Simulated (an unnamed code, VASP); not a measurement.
# Cross-check of AlV2C between VASP and the unnamed code

Aim: how closely do two programs agree when they are given the same cell, functional and k mesh?

Program: the unnamed code. Level of theory: plane waves, with VASP 6.6.1 beside it; single point at PBE, single point at r2SCAN and single point at r2SCAN with D3(BJ), DFT+U. Results are calculated unless marked as measured.

## (1) The structure

The structure is hexagonal, space group P6_3/mmc (No. 194). Conventional cell: a = 2.888 Å, b = 2.888 Å, c = 13.105 Å, α = 90.00°, β = 90.00°, γ = 120.00°. V has 3 C at 2.02 Å and 3 Al at 2.72 Å nearest. Nearest to Al lie 6 V at 2.72 Å and 6 Al at 2.89 Å. Nearest to C lie 6 V at 2.02 Å. Farther neighbours are not listed.

Structure file:

```cif
data_structure
_symmetry_space_group_name_H-M 'P 1'
_symmetry_Int_Tables_number 1
_cell_length_a 2.8876
_cell_length_b 2.8876
_cell_length_c 13.1048
_cell_angle_alpha 90.000
_cell_angle_beta 90.000
_cell_angle_gamma 120.000
_cell_volume 94.63
loop_
_atom_site_label
_atom_site_type_symbol
_atom_site_fract_x
_atom_site_fract_y
_atom_site_fract_z
_atom_site_occupancy
V1 V 0.33333 0.66667 0.91362 1
V2 V 0.66667 0.33333 0.08638 1
V3 V 0.66667 0.33333 0.41362 1
V4 V 0.33333 0.66667 0.58638 1
Al5 Al 0.66667 0.33333 0.75000 1
Al6 Al 0.33333 0.66667 0.25000 1
C7 C 0.00000 0.00000 0.50000 1
C8 C 0.00000 0.00000 0.00000 1
```

## (2) VASP: single point, PBE

With cell and atoms fixed, the geometry can't cause a difference; cores, projectors, grids and the points listed under the comparison can.

Lines of VASP's logs that name or quote its potential files are left out.

File INCAR:

```
SYSTEM = AlV2C
PREC = Accurate
ENCUT = 520
EDIFF = 1E-06
NELM = 100
ISMEAR = -1
SIGMA = 0.05
LREAL = .FALSE.
ALGO = Normal
GGA = PE
NBANDS = 45
ISPIN = 2
MAGMOM = 2 2 2 2 0 0 0 0
LMAXMIX = 4
LORBIT = 11
LWAVE = .FALSE.
LCHARG = .FALSE.
KPAR = 4
ISIF = 2
```

File POSCAR:

```
AlV2C
1.0
    2.8875990726      0.0000000000      0.0000000000
   -1.4437995363      2.5007341528      0.0000000000
    0.0000000000      0.0000000000     13.1048231100
V Al C
4 2 2
Direct
    0.3333333333      0.6666666667      0.9136157800
    0.6666666667      0.3333333333      0.0863842200
    0.6666666667      0.3333333333      0.4136157800
    0.3333333333      0.6666666667      0.5863842200
    0.6666666667      0.3333333333      0.7500000000
    0.3333333333      0.6666666667      0.2500000000
    0.0000000000      0.0000000000      0.5000000000
    0.0000000000      0.0000000000      0.0000000000
```

File KPOINTS:

```
Automatic mesh
0
Gamma
11 11 2
0 0 0
```

The projector-augmented-wave data sets are V_sv, Al and C (PBE family, release 64).

On the command line:

```console
$ mpirun -np 4 vasp_std
```

Numbers of over 12 decimals in the logs are rounded to 6 here.

The program printed:

```text
[banner, memory and clock lines left out]
running    4 mpi-ranks, on    1 nodes
 distrk:  each k-point on    1 cores,    4 groups
 distr:  one band on    1 cores,    1 groups

 POSCAR found type information on POSCAR V AlC
 POSCAR found :  3 types and       8 ions
 LDA part: xc-table for (Slater+PW92), standard interpolation
 POSCAR, INCAR and KPOINTS ok, starting setup
 FFT: planning ... GRIDC
 FFT: planning ... GRID_SOFT
 FFT: planning ... GRID
 WAVECAR not read
 entering main loop
       N       E                     dE             d eps       ncg     rms          rms(c)
DAV:   1     0.904687113594E+03    0.90469E+03   -0.37525E+04  5832   0.159E+03
DAV:   2    -0.140186636391E+02   -0.91871E+03   -0.89076E+03  5833   0.522E+02
DAV:   3    -0.784039739518E+02   -0.64385E+02   -0.62388E+02  7540   0.138E+02
DAV:   4    -0.803176576073E+02   -0.19137E+01   -0.19002E+01  7104   0.218E+01
DAV:   5    -0.803484632615E+02   -0.30806E-01   -0.30776E-01  6930   0.317E+00    0.591E+01
DAV:   6    -0.668196414715E+02    0.13529E+02   -0.15895E+02  7400   0.714E+01    0.170E+01
DAV:   7    -0.658191752598E+02    0.10005E+01   -0.36285E+01  7176   0.376E+01    0.154E+01
DAV:   8    -0.658005599330E+02    0.18615E-01   -0.24144E+00  6815   0.896E+00    0.646E+00
DAV:   9    -0.659994686076E+02   -0.19891E+00   -0.80705E-01  7536   0.483E+00    0.197E+00
DAV:  10    -0.660536555048E+02   -0.54187E-01   -0.59995E-02  7085   0.161E+00    0.123E+00
DAV:  11    -0.661164103817E+02   -0.62755E-01   -0.36008E-02  7059   0.899E-01    0.551E-01
DAV:  12    -0.661214159464E+02   -0.50056E-02   -0.70810E-03  6960   0.401E-01    0.236E-01
DAV:  13    -0.661219421163E+02   -0.52617E-03   -0.31217E-03  7410   0.278E-01    0.830E-02
DAV:  14    -0.661219403314E+02    0.17849E-05   -0.15191E-04  7121   0.692E-02    0.450E-02
DAV:  15    -0.661219299781E+02    0.10353E-04   -0.11701E-04  6861   0.432E-02    0.171E-02
DAV:  16    -0.661219270840E+02    0.28941E-05   -0.99502E-06  5886   0.192E-02    0.622E-03
DAV:  17    -0.661219274196E+02   -0.33560E-06   -0.14221E-06  4144   0.851E-03
   1 F= -.66121927E+02 E0= -.66105682E+02  d E =-.324913E-01  mag=    -0.0002
```

From OUTCAR (step 2):

```text
ion  position               nearest neighbor table
   1  0.333  0.667  0.914-   8 2.02   8 2.02   8 2.02   5 2.72   5 2.72   5 2.72   2 2.81   2 2.81
                             2 2.81
   2  0.667  0.333  0.086-   8 2.02   8 2.02   8 2.02   6 2.72   6 2.72   6 2.72   1 2.81   1 2.81
                             1 2.81
   3  0.667  0.333  0.414-   7 2.02   7 2.02   7 2.02   6 2.72   6 2.72   6 2.72   4 2.81   4 2.81
                             4 2.81
   4  0.333  0.667  0.586-   7 2.02   7 2.02   7 2.02   5 2.72   5 2.72   5 2.72   3 2.81   3 2.81
                             3 2.81
   5  0.667  0.333  0.750-   1 2.72   4 2.72   1 2.72   4 2.72   1 2.72   4 2.72
   6  0.333  0.667  0.250-   2 2.72   3 2.72   2 2.72   3 2.72   2 2.72   3 2.72
   7  0.000  0.000  0.500-   3 2.02   4 2.02   4 2.02   3 2.02   3 2.02   4 2.02
   8  0.000  0.000  0.000-   1 2.02   2 2.02   1 2.02   2 2.02   2 2.02   1 2.02

  LATTYP: Found a hexagonal cell.
 ALAT       =     2.8875990726
 C/A-ratio  =     4.5383111646

 Subroutine GETGRP returns: Found 24 space group operations
 (whereof 12 operations were pure point group operations)

The static configuration has the point symmetry D_3d.
 The point group associated with its full space group is D_6h.

 Found     32 irreducible k-points:

   k-points           NKPTS =     32   k-points in BZ     NKDIM =     32   number of bands    NBANDS=     45

   dimension x,y,z NGX =    24 NGY =   24 NGZ =   98
   dimension x,y,z NGXF=    48 NGYF=   48 NGZF=  196

   ENCUT  =  520.0 eV  38.22 Ry    6.18 a.u.   5.37  5.37 24.37*2*pi/ulx,y,z

   NELECT =      66.0000    total number of electrons

 k-points in reciprocal lattice and weights: Automatic mesh
   0.00000000  0.00000000  0.00000000       0.004
   0.09090909  0.00000000  0.00000000       0.025
   0.18181818  0.00000000  0.00000000       0.025
   0.27272727  0.00000000  0.00000000       0.025
   0.36363636 -0.00000000  0.00000000       0.025
   0.45454545  0.00000000  0.00000000       0.025
   0.09090909  0.09090909  0.00000000       0.025
   0.18181818  0.09090909  0.00000000       0.050
   0.27272727  0.09090909  0.00000000       0.050
[...]
0.27272727  0.27272727  0.50000000       0.025
   0.36363636  0.27272727  0.50000000       0.025

 average (electrostatic) potential at core
       1 -71.0346       2 -71.0346       3 -71.0346       4 -71.0346       5 -70.2296
       6 -70.2296       7 -45.0673       8 -45.0673

 E-fermi :   9.6265

 spin component 1
 k-point     1 :       0.0000    0.0000    0.0000
  band No.  band energies     occupation
    ...
     30       8.9590      1.00000
     31       9.3732      0.99373
     32       9.3732      0.99373
     33       9.3888      0.99145
     34       9.3888      0.99145
     35      10.2119      0.00001
     36      10.2119      0.00001
     37      10.2507      0.00000
     38      10.2507      0.00000
     39      10.9670      0.00000
    ...

 k-point     2 :       0.0909    0.0000    0.0000
  band No.  band energies     occupation
    ...
     30       9.0330      0.99999
     31       9.1523      0.99992
     32       9.1855      0.99985
     33       9.4927      0.93550
     34       9.5121      0.90779
     35       9.9388      0.00193
     36      10.1517      0.00003
     37      10.1648      0.00002
     38      10.1948      0.00001
     39      11.0112      0.00000
    ...

 k-point     3 :       0.1818    0.0000    0.0000
  band No.  band energies     occupation
    ...
     29       8.4576      1.00000
     30       8.5884      1.00000
     31       8.7855      1.00000
     32       9.3637      0.99481
     33       9.4376      0.97761
     34       9.7698      0.05383
     35       9.8107      0.02449
     36      10.0946      0.00009
     37      10.2202      0.00001
     38      10.2579      0.00000
    ...

 k-point     4 :       0.2727    0.0000    0.0000
  band No.  band energies     occupation
    ...
     28       7.6649      1.00000
     29       7.8700      1.00000
     30       8.0547      1.00000
     31       8.6722      1.00000
     32       8.9123      1.00000
     33       9.8050      0.02737
     34      10.0763      0.00012
     35      10.1505      0.00003
     36      10.1574      0.00002
     37      10.6690      0.00000
    ...

 k-point     5 :       0.3636   -0.0000    0.0000
  band No.  band energies     occupation
    ...
     28       7.4139      1.00000
     29       7.7075      1.00000
     30       7.9479      1.00000
     31       8.0791      1.00000
     32       8.1869      1.00000
     33      10.1978      0.00001
     34      10.3883      0.00000
     35      10.4374      0.00000
     36      10.5456      0.00000
     37      11.1097      0.00000
    ...

 k-point     6 :       0.4545    0.0000    0.0000
  band No.  band energies     occupation
    ...
     28       7.0491      1.00000
     29       7.1454      1.00000
     30       7.2402      1.00000
     31       8.0241      1.00000
     32       8.1003      1.00000
     33      10.3310      0.00000
     34      10.6326      0.00000
     35      10.6786      0.00000
     36      10.7794      0.00000
     37      11.3303      0.00000
    ...

  Total        1.4902168      1.4902168      0.9692433      0.0000000      0.0000000      0.0000000
  in kB       25.2304193     25.2304193     16.4099709      0.0000000      0.0000000      0.0000000
  external PRESSURE =      22.2902698 kB  Pullay stress =       0.0000000 kB

  energy-cutoff  :      520.00
  volume of cell :       94.63
      direct lattice vectors                 reciprocal lattice vectors
     2.887599073  0.000000000  0.000000000     0.346308464  0.199941285  0.000000000
    -1.443799536  2.500734153  0.000000000     0.000000000  0.399882570  0.000000000
     0.000000000  0.000000000 13.104823110     0.000000000  0.000000000  0.076307783

 POSITION                                       TOTAL-FORCE (eV/Angst)
 -----------------------------------------------------------------------------------
     -0.00000      1.66716     11.97277        -0.000000      0.000000      0.159777
      1.44380      0.83358      1.13205         0.000000     -0.000000     -0.159777
      1.44380      0.83358      5.42036         0.000000     -0.000000      0.159777
     -0.00000      1.66716      7.68446        -0.000000      0.000000     -0.159777
      1.44380      0.83358      9.82862         0.000000     -0.000000     -0.000000
     -0.00000      1.66716      3.27621        -0.000000     -0.000000     -0.000000
      0.00000      0.00000      6.55241         0.000000     -0.000000      0.000000
      0.00000      0.00000      0.00000         0.000000     -0.000000      0.000000
 -----------------------------------------------------------------------------------
    total drift:                               -0.000000      0.000000     -0.000000

  FREE ENERGIE OF THE ION-ELECTRON SYSTEM (eV)
  ---------------------------------------------------
  free  energy   TOTEN  =       -66.1219274196 eV

  energy  without entropy=      -66.0894361018  energy(sigma->0) =      -66.10568176

 total charge
# of ion       s       p       d       tot
------------------------------------------
    1        2.272   6.287   3.159  11.718
    2        2.272   6.287   3.159  11.718
    3        2.272   6.287   3.159  11.718
    4        2.272   6.287   3.159  11.718
    5        0.422   0.397   0.000   0.819
    6        0.422   0.397   0.000   0.819
    7        0.906   1.574   0.000   2.480
    8        0.906   1.574   0.000   2.480
--------------------------------------------------
tot         11.747  29.088  12.637  53.472

 magnetization (x)
# of ion       s       p       d       tot
------------------------------------------
    1       -0.000   0.000  -0.000  -0.000
    2       -0.000   0.000  -0.000  -0.000
    3       -0.000   0.000  -0.000  -0.000
    4       -0.000   0.000  -0.000  -0.000
    5        0.000   0.000   0.000   0.000
    6        0.000   0.000   0.000   0.000
    7        0.000   0.000   0.000   0.000
    8        0.000   0.000   0.000   0.000
--------------------------------------------------
tot          0.000   0.000  -0.000  -0.000

[... 6 further parts left out ...]
```

The moments of the start collapse, so the state is non-magnetic; other starts or orders were not tried. LASPH is off, so gradient terms of the non-spherical density inside the spheres are left out; for open d or f shells this can shift gaps and moments. At this level the cell is under a pressure of 2.2 GPa, so at these settings it is away from equilibrium.

(Continued in part 2 of 3.)

[Lines on the potential files, build, host, timing and source positions are cut from VASP's logs without a mark.]

[Logs are printed without paths, hosts, clocks, repeated set-up lines and the standing remarks that a program may print on its own settings, such as how far it seeks lower states.]

[Hosts, paths, dates, database ids (printed as entryN), source tags and the programs' standing remarks are cut or masked in the printed files.]
